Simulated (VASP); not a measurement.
# RuRh in VASP: notebook, part 2 of 2

VASP 6.6.1.

## Step 3: Single point, PBEsol

Input file INCAR:

```
PREC     = Accurate       # precision mode
ENCUT    = 400            # plane-wave cutoff, eV
EDIFF    = 1E-6           # SCF threshold, eV
ISMEAR   = 1              # smearing method
SIGMA    = 0.05           # smearing width, eV
LREAL    = F              # projectors in reciprocal space
LASPH    = T              # aspherical terms in the spheres
NELM     = 120            # most SCF steps
ALGO     = Normal         # electronic algorithm
ISIF     = 2              # what is computed and relaxed
LWAVE    = F              # write WAVECAR
LCHARG   = F              # write CHGCAR
GGA      = PS             # functional
NBANDS   = 68             # bands
GGA_COMPAT= F
```

Input file KPOINTS:

```
regular mesh
0
Gamma
  2 2 2
```

Input file POSCAR:

```
RuRh
1.0
    5.4188300400      0.0000000000      0.0000000000
   -2.7094150200      4.6928444800      0.0000000000
    0.0000000000      0.0000000000      4.2983681000
Ru Rh
4 4
Direct
   -0.0151566925     -0.0055456771      0.5005904450
    0.0103027755      0.5079439581      0.4942575765
    0.4922642213     -0.0076953328      0.4935687104
    0.5064558993      0.5029891807      0.5090943700
    0.3415765025      0.1798107744      0.0017248406
    0.3396027971      0.6556145240      0.0084311067
    0.8243074228      0.1611074058     -0.0004422609
    0.8338709639      0.6724005054     -0.0072690378
```

Potentials or basis: VASP PAW PBE potentials, release 64 (Ru_pv, Rh_pv).

Command:

```sh
$ cat potpaw_PBE.64/Ru_pv/POTCAR potpaw_PBE.64/Rh_pv/POTCAR > POTCAR
$ mpirun -np 1 vasp_std > vasp.out
```

OUTCAR:

```text
PREC = Accurate
   ENCUT = 400
   EDIFF = 1E-6
   ISMEAR = 1
   LREAL = F
   LASPH = T
   NELM = 120
   ISIF = 2
   GGA = PS

 ion  position               nearest neighbor table
   1  0.985  0.994  0.501-   8 2.60   4 2.63   7 2.64   7 2.64   8 2.66   3 2.66   2 2.71   2 2.72
                             5 2.72   5 2.73   3 2.76   4 2.79
   2  0.010  0.508  0.494-   6 2.60   3 2.62   8 2.67   7 2.68   8 2.68   6 2.70   4 2.70   1 2.71
                             7 2.72   1 2.72   4 2.72   3 2.80
   3  0.492  0.992  0.494-   6 2.62   2 2.62   7 2.63   5 2.65   1 2.66   7 2.68   4 2.69   5 2.70
                             6 2.72   4 2.73   1 2.76   2 2.80
   4  0.506  0.503  0.509-   8 2.59   5 2.60   6 2.62   6 2.62   1 2.63   5 2.66   3 2.69   8 2.70
                             2 2.70   2 2.72   3 2.73   1 2.79
   5  0.342  0.180  0.002-   6 2.58   4 2.60   3 2.65   4 2.66   7 2.67   8 2.67   3 2.70   1 2.72
                             1 2.73   8 2.75   7 2.75   6 2.84
   6  0.340  0.656  0.008-   5 2.58   2 2.60   3 2.62   4 2.62   4 2.62   8 2.63   7 2.68   2 2.70
                             3 2.72   7 2.74   8 2.79   5 2.84
   7  0.824  0.161  1.000-   3 2.63   1 2.64   1 2.64   5 2.67   8 2.67   3 2.68   2 2.68   6 2.68
                             2 2.72   6 2.74   8 2.75   5 2.75
   8  0.834  0.672  0.993-   4 2.59   1 2.60   6 2.63   1 2.66   5 2.67   2 2.67   7 2.67   2 2.68
                             4 2.70   7 2.75   5 2.75   6 2.79

  LATTYP: Found a hexagonal cell.
 ALAT       =     5.4188300400
 C/A-ratio  =     0.7932280711

  Lattice vectors:

 A1 = (   5.4188300400,   0.0000000000,   0.0000000000)
 A2 = (  -2.7094150200,   4.6928444800,   0.0000000000)
 A3 = (   0.0000000000,   0.0000000000,   4.2983681000)

Analysis of symmetry for initial positions (statically):
=====================================================================
 Subroutine PRICEL returns:
 Original cell was already a primitive cell.

 Routine SETGRP: Setting up the symmetry group for a
 hexagonal supercell.

 Subroutine GETGRP returns: Found  1 space group operations
 (whereof  1 operations were pure point group operations)
 out of a pool of 24 trial point group operations.

The static configuration has the point symmetry C_1 .

Analysis of symmetry for dynamics (positions and initial velocities):
=====================================================================
 Subroutine PRICEL returns:
 Original cell was already a primitive cell.

 Routine SETGRP: Setting up the symmetry group for a
 hexagonal supercell.

 Subroutine GETGRP returns: Found  1 space group operations
 (whereof  1 operations were pure point group operations)
 out of a pool of 24 trial point group operations.

The dynamic configuration has the point symmetry C_1 .

 Subroutine INISYM returns: Found  1 space group operations
 (whereof  1 operations are pure point group operations),
 and found     1 'primitive' translations

----------------------------------------------------------------------------------------

                                     Primitive cell

  volume of cell :     109.3063

  direct lattice vectors                    reciprocal lattice vectors
     5.418830040  0.000000000  0.000000000     0.184541680  0.106545189  0.000000000
[... 61 lines left out ...]
  0.000000  0.500000  0.500000      1.000000
  0.500000  0.500000  0.500000      1.000000
   k-points           NKPTS =      8   k-points in BZ     NKDIM =      8   number of bands    NBANDS=     68
   number of dos      NEDOS =    301   number of ions     NIONS =      8
   total plane-waves  NPLWV =  36288
   dimension x,y,z NGX =    36 NGY =   36 NGZ =   28
   dimension x,y,z NGXF=    72 NGYF=   72 NGZF=   56
   ions per type =               4   4
   NGX,Y,Z   is equivalent  to a cutoff of  11.04, 11.04, 10.83 a.u.
   NGXF,Y,Z  is equivalent  to a cutoff of  22.09, 22.09, 21.66 a.u.
 SYSTEM =  unknown system
   PREC   = accura    normal or accurate (medium, high low for compatibility)
   ISTART =      0    job   : 0-new  1-cont  2-samecut
   ICHARG =      2    charge: 1-file 2-atom 10-const
   ISPIN  =      1    spin polarized calculation?
   LNONCOLLINEAR =      F non collinear calculations
   LSORBIT =      F    spin-orbit coupling
   LASPH  =      T    aspherical Exc in radial PAW
   ENCUT  =  400.0 eV  29.40 Ry    5.42 a.u.   8.84  8.84  7.01*2*pi/ulx,y,z
   NELM   =    120;   NELMIN=  2; NELMDL= -5     # of ELM steps
   EDIFF  = 0.1E-05   stopping-criterion for ELM
   LREAL  =      F    real-space projection
   EDIFFG = 0.1E-04   stopping-criterion for IOM
   NSW    =      0    number of steps for IOM
   IBRION =     -1    ionic relax: 0-MD 1-quasi-New 2-CG
   NFREE  =      0    steps in history (QN), initial steepest desc. (CG)
   ISIF   =      2    stress and relaxation
   ISYM   =      2    0-nonsym 1-usesym 2-fastsym
   POTIM  = 0.5000    time-step for ionic-motion
   TEBEG  =    0.0;   TEEND  =   0.0 temperature during run
   PSTRESS=    0.0 pullay stress
   NELECT =     116.0000    total number of electrons
   NUPDOWN=      -1.0000    fix difference up-down
   EMIN   =  10.00;   EMAX   =-10.00  energy-range for DOS
   EFERMI =   0.00;   METHOD = LEGACY
   ISMEAR =     1;   SIGMA  =   0.05  broadening in eV -4-tet -1-fermi 0-gaus
   EFERMI_NEDOS =   21; number of points for ismear=-14 and -15
   IALGO  =     38    algorithm
   IMIX   =      4    mixing-type and parameters
     AMIX     =   0.40;   BMIX     =  1.00
     AMIX_MAG =   1.60;   BMIX_MAG =  1.00
  volume/ion in A,a.u.               =      13.66        92.20
  Fermi-wavevector in a.u.,A,eV,Ry     =   1.669856  3.155571 37.938752  2.788420
  Thomas-Fermi vector in A             =   2.755456
   LORBIT       =      0    0 simple, 1 ext, 2 COOP (PROOUT), +10 PAW based schemes
   GGA     = PS    functional components
   LHFCALC =     F    Hartree Fock is set to
   AEXX    =    0.0000 exact exchange contribution
   IVDW    =     0    specifies the selected vdW correction
   LEPSILON=     F    determine dielectric tensor
   LRPA    =     F    only Hartree local field effects (RPA)
 non-spin polarized calculation
 Methfessel and Paxton  Order N= 1 SIGMA  =   0.05
  energy-cutoff  :      400.00
  volume of cell :      109.31
 maximum number of plane-waves:      1996
 NGX is ok and might be reduce to    36
   NGX = 17   NGY = 17   NGZ = 15

 number of electron     116.0000000 magnetization

 Free energy of the ion-electron system (eV)
  ---------------------------------------------------
  ext. energy  EPLUGINS =         0.00000000
  ---------------------------------------------------
  free energy    TOTEN  =       -73.84307712 eV

  energy without entropy =      -73.84138644  energy(sigma->0) =      -73.84251356

 E-fermi :  12.5593     XC(G=0): -14.2365

 val. band max:       12.5340731003   @ k =   0.5000   0.0000   0.5000
 cond. band min:      12.5604385704   @ k =   0.0000   0.5000   0.5000
 fundamental gap:      0.0263654701
 Fermi energy:        12.5593353263

 k-point     1 :       0.0000    0.0000    0.0000
  band No.  band energies     occupation
      1     -34.9296      2.00000
      2     -34.9003      2.00000
      3     -34.8943      2.00000
      4     -34.7431      2.00000
      5     -34.6512      2.00000
      6     -34.6321      2.00000
[... 557 lines left out ...]
     67      13.7436      0.00000
     68      13.7635      0.00000

------------------------ aborting loop because EDIFF is reached ----------------------------------------

  FORCE on cell =-STRESS in cart. coord.  units (eV):
  Direction    XX          YY          ZZ          XY          YZ          ZX
  --------------------------------------------------------------------------------------
  -------------------------------------------------------------------------------------
  Total       -7.4264766     -7.6858467     -1.3564144     -0.1231863     -0.3271892     -0.0003073
  in kB     -108.8549307   -112.6566949    -19.8818900     -1.8056258     -4.7958356     -0.0045043
  external PRESSURE =     -80.4645052 kB  Pullay stress =       0.0000000 kB

 VOLUME and BASIS-vectors are now :
 -----------------------------------------------------------------------------
  energy-cutoff  :      400.00
  volume of cell :      109.31
      direct lattice vectors                 reciprocal lattice vectors
     5.418830040  0.000000000  0.000000000     0.184541680  0.106545189  0.000000000
    -2.709415020  4.692844480  0.000000000     0.000000000  0.213090377  0.000000000
     0.000000000  0.000000000  4.298368100     0.000000000  0.000000000  0.232646432

 POSITION                                       TOTAL-FORCE (eV/Angst)
 -----------------------------------------------------------------------------------
      2.64231      4.66682      2.15172         1.023422      0.367302     -0.180416
     -1.32040      2.38370      2.12450        -0.586591     -0.335545      0.165216
     -0.02107      4.65673      2.12154         0.136555      0.075188      0.468982
      1.38159      2.36045      2.18827        -0.346535      0.062809     -0.494336
      1.36376      0.84382      0.00741        -0.218505     -1.123036     -0.053865
      0.06392      3.07670      0.03624        -0.990895      0.663460     -0.626958
      4.03027      0.75605      4.29647         0.243778      0.702829      0.006676
      2.69679      3.15547      4.26712         0.738770     -0.413007      0.714702
 -----------------------------------------------------------------------------------
    total drift:                                0.000539      0.000076      0.000686

  FREE ENERGIE OF THE ION-ELECTRON SYSTEM (eV)
  ---------------------------------------------------
  free  energy   TOTEN  =       -73.8430771245 eV

  energy  without entropy=      -73.8413864444  energy(sigma->0) =      -73.84251356
```

Run time: 41 s. Hardware: 1 thread of AMD EPYC 9R45 (Zen 5), shared host; peak memory 0.16 GiB.

Results:

* Free energy: -73.8431 eV
* Pressure: -8.0 GPa
* Largest force: 1.347 eV/Å
* Band gap on the k mesh: zero (bands 58 and 59 overlap by 0.94 eV)

Forces in eV/Å, atoms in the order of the input:
```
Ru   1.023  0.367 -0.180
Ru  -0.587 -0.336  0.165
Ru   0.137  0.075  0.469
Ru  -0.347  0.063 -0.494
Rh  -0.219 -1.123 -0.054
Rh  -0.991  0.663 -0.627
Rh   0.244  0.703  0.007
Rh   0.739 -0.413  0.715
```

Caveat: the k points lie up to 0.73 Å⁻¹ apart, too coarse for converged energies and pressures of a metal; the PAW data sets were made with another functional, which shifts forces and pressure a little.

## Step 4: Molecular dynamics, PBEsol

Input file INCAR:

```
PREC = Normal
ENCUT = 350
EDIFF = 1E-5
ISMEAR = 1
SIGMA = 0.05
LREAL = False
LASPH = True
NELM = 120
ALGO = Normal
ISIF = 2
LWAVE = False
LCHARG = True
GGA = PS
NBANDS = 68
IBRION = 0
NSW = 20
POTIM = 2.0
TEBEG = 300.0
TEEND = 300.0
ISYM = 0
NELMIN = 4
RANDOM_SEED = 606 0 0
MDALGO = 2
SMASS = 0
GGA_COMPAT = False
MAXMIX = 40
```

Input file KPOINTS:

```
Automatic mesh
0
Gamma
  2 2 2
```

Input file POSCAR:

```
RuRh
1.0
    5.4188300400      0.0000000000      0.0000000000
   -2.7094150200      4.6928444800      0.0000000000
    0.0000000000      0.0000000000      4.2983681000
Ru Rh
4 4
Direct
    0.0000000000      0.0000000000      0.5000000000
    0.0000000000      0.5000000000      0.5000000000
    0.5000000000      0.0000000000      0.5000000000
    0.5000000000      0.5000000000      0.5000000000
    0.3333333350      0.1666666650      0.0000000000
    0.3333333350      0.6666666650      0.0000000000
    0.8333333350      0.1666666650      0.0000000000
    0.8333333350      0.6666666650      0.0000000000
```

Command:

```sh
$ cat potpaw_PBE.64/Ru_pv/POTCAR potpaw_PBE.64/Rh_pv/POTCAR > POTCAR
$ mpirun -np 1 vasp_std > vasp.out
```

It took 2.4 min on 1 thread of AMD EPYC 9R45 (Zen 5), shared host; peak memory 0.17 GiB.

The path:
| step | potential energy change (eV) | largest force (eV/Å) | pressure (GPa) | volume (Å³) | temperature (K) |
| --- | --- | --- | --- | --- | --- |
| 1 | 0.0000 | 0.0006 | -10.08 | 109.31 | 300 |
| 2 | 0.0008 | 0.1633 | -10.11 | 109.31 | 299 |
| 3 | 0.0036 | 0.2700 | -10.02 | 109.31 | 296 |
| 4 | 0.0093 | 0.3489 | -10.04 | 109.31 | 290 |
| 5 | 0.0181 | 0.4574 | -9.97 | 109.31 | 281 |
| 6 | 0.0300 | 0.5779 | -9.88 | 109.31 | 268 |
| 7 | 0.0450 | 0.7017 | -9.76 | 109.31 | 253 |
| 8 | 0.0630 | 0.8200 | -9.61 | 109.31 | 235 |
| 9 | 0.0835 | 0.9309 | -9.48 | 109.31 | 216 |
| 10 | 0.1060 | 1.0328 | -9.30 | 109.31 | 196 |
| 11 | 0.1297 | 1.1241 | -9.14 | 109.31 | 175 |
| 12 | 0.1540 | 1.2046 | -8.97 | 109.31 | 155 |
| 13 | 0.1782 | 1.2741 | -8.81 | 109.31 | 136 |
| 14 | 0.2017 | 1.3325 | -8.64 | 109.31 | 118 |
| 15 | 0.2240 | 1.3885 | -8.49 | 109.31 | 102 |
| 16 | 0.2443 | 1.4482 | -8.35 | 109.31 | 89 |
| 17 | 0.2623 | 1.5286 | -8.22 | 109.31 | 79 |
| 18 | 0.2775 | 1.6192 | -8.13 | 109.31 | 72 |
| 19 | 0.2894 | 1.7076 | -8.04 | 109.31 | 69 |
| 20 | 0.2976 | 1.7888 | -7.98 | 109.31 | 72 |

Caveat: the k points lie up to 0.73 Å⁻¹ apart; the PAW data sets were made with another functional, which shifts forces and pressure a little.

## Step 5: Overview

```tsv
task	cell	cutoff (eV)	gap on the mesh (eV)	pressure (GPa)	largest force (eV/Å)
single point	as given, atomic positions A	400	none	-8.9	0.77
single point	as given, atomic positions B	400	none	-8.0	1.35
molecular dynamics	as given, atomic positions C	350	-	-	-
```

Alike in all rows: level PBEsol; potentials or basis VASP PAW PBE potentials, release 64 (Ru_pv, Rh_pv); no spin polarisation; k mesh 2 × 2 × 2; smearing methfessel-paxton 0.05 eV.

Caveats: all runs use coarse meshes; the PAW data sets were made with another functional, which shifts forces and pressure a little.

Absolute energies hang on the potentials; compare differences alone.
